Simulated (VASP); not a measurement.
Cost and result of VASP (PAW) for the bulk modulus of ZnTe (zinc blende). Static lattice, third-order Birch-Murnaghan fit over five volumes. The cost counts the five points of the equation of state, each on the mesh and cut-off of its row, so the ratios hold those differences too. With PBE it took about 80 core-seconds. The timings are rough (shared machines, no repeats); factors under 2 mean little.

Measured: 51.0 GPa (as given by Determination of phase transition pressures of ZnTe under quasihydrostatic conditions, doi 10.1007/BF00998350 (1994)).

```json
[
 {"level": "PBE-D3(BJ)", "k-mesh": "8×8×8", "cut-off (eV)": "520", "bulk modulus (GPa)": "49.2", "error (%)": "-3.5", "cost over PBE": "within a factor of 2"},
 {"level": "PBE", "k-mesh": "7×7×7", "cut-off (eV)": "520", "bulk modulus (GPa)": "43.3", "error (%)": "-15.1", "cost over PBE": "reference"},
 {"level": "PBEsol", "k-mesh": "8×8×8", "cut-off (eV)": "520", "bulk modulus (GPa)": "50.3", "error (%)": "-1.3", "cost over PBE": "within a factor of 2"},
 {"level": "rev-vdW-DF2", "k-mesh": "8×8×8", "cut-off (eV)": "520", "bulk modulus (GPa)": "45.9", "error (%)": "-10.0", "cost over PBE": "about 3 times"},
 {"level": "optB88-vdW", "k-mesh": "8×8×8", "cut-off (eV)": "520", "bulk modulus (GPa)": "44.8", "error (%)": "-12.1", "cost over PBE": "about 3 times"},
 {"level": "revTPSS", "k-mesh": "8×8×8", "cut-off (eV)": "520", "bulk modulus (GPa)": "46.0", "error (%)": "-9.8", "cost over PBE": "about 7 times"},
 {"level": "SCAN", "k-mesh": "8×8×8", "cut-off (eV)": "520", "bulk modulus (GPa)": "50.8", "error (%)": "-0.4", "cost over PBE": "about 7 times"},
 {"level": "PBE0", "k-mesh": "6×6×6", "cut-off (eV)": "520", "bulk modulus (GPa)": "?", "error (%)": "?", "cost over PBE": "?"}
]
```

Task: Some entries are withheld; supply them.

Result: 
- PBE0, bulk modulus (GPa): 48.8
- PBE0, error (%): -4.3
- PBE0, cost over PBE: about 60 times

Left out are levels that failed, ran on another kind of processor or have no fit band path; at most nine are shown.

The compound is ZnTe in the zinc blende structure.
